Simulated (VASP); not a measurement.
# Te2Mo: pressure against volume scale, fitted and tested on a withheld row

System: Te2Mo, 8 Te and 4 Mo in the cell, space group P2_1/m. From the study “Te2Mo with AM05: from relaxation to properties”.

Method: AM05, no spin polarisation; plane waves and PAW (Te, Mo_sv); AM05, no spin polarisation; plane waves and PAW (Te, Mo_sv) (VASP 6.6.1). Settings shared by all rows: PAW datasets (Te, Mo_sv), PAW release PBE 64, 4×8×2 k-mesh, ENCUT 400 eV, ISMEAR 0, SIGMA 0.05 eV. Spin-orbit coupling is left out, and with elements this heavy it would split and shift bands near the Fermi level. The k-sampling is coarse for a metal, so the Fermi level, pressures and the shape of the cell carry errors. Magnetism was not tested. Modes at Γ alone can't show that the crystal is stable at other wave vectors. The bonds form layers, and without a dispersion term the spacing between them, and what depends on it, is unreliable. No search among competing phases was made, and a listed structure need not be the one stable at ambient conditions. All values are for a static lattice at zero temperature.

The table, with one value held back:

```csv
volume scale,pressure (GPa)
0.94,7.01
0.96,4.42
0.98,2.10
1,0.02
1.02,-1.86
1.04,-3.57
1.06,?
```

Q: Choose a law, fit it, and give the withheld pressure (volume scale = 1.06).

**Law.** The bulk modulus is B = −dP/d ln V, and it changes with volume, so the pressure is fitted as a parabola in u = ln(V/1). In symbols, P = c0 + c1 u + c2 u², with pressure in GPa.

**Fit.** Least squares on 6 rows gives c0 = 0.01021, c1 = -99.515 and c2 = 217.276.

```csv
volume scale,u,computed,fit,computed − fit
0.94,-0.061875,7.01,7.000,0.010
0.96,-0.040822,4.42,4.435,-0.015
0.98,-0.020203,2.10,2.109,-0.009
1,0,0.02,0.010,0.010
1.02,0.019803,-1.86,-1.875,0.015
1.04,0.039221,-3.57,-3.559,-0.011
```

At V = 1, where u = 0, the slope gives B = −dP/d ln V = 99.5 GPa. The fit crosses zero pressure at u = 1.0e-4, V = 1.

Shape and fractional positions are held, so this modulus can lie above that of a cell free to relax.

**Prediction.** At volume scale = 1.06, u = 0.058269, so the law predicts -5.051 GPa. The computed value is -5.06 GPa, 0.009 below the prediction (0.2 % of it). The row lies beyond the fitted rows, so this is an extrapolation. The miss is smaller than the rms residual of the fit, 0.012.

Measured cost of this study's runs, whether or not they are used above (VASP, SCF, AM05, Te2Mo, 12 atoms, k-mesh 4×8×2, cutoff 400 eV): 7 runs, 48 to 55 s each, on 8 MPI ranks of Intel Xeon 6975P-C (Granite Rapids), shared host.

[Lines on the potential files, build, host, timing and source positions are cut from VASP's logs without a mark.]

[Logs are printed without paths, hosts, clocks, repeated set-up lines and the standing remarks that a program may print on its own settings, such as how far it seeks lower states.]

[Hosts, paths, dates, database ids (printed as entryN), source tags and the programs' standing remarks are cut or masked in the printed files.]

[A measured line is paired with the nearest computed mode of its activity, which favours agreement.]

[In band tables of VASP the shares of atoms and orbitals are scaled to a sum of 1 inside the atoms' spheres.]
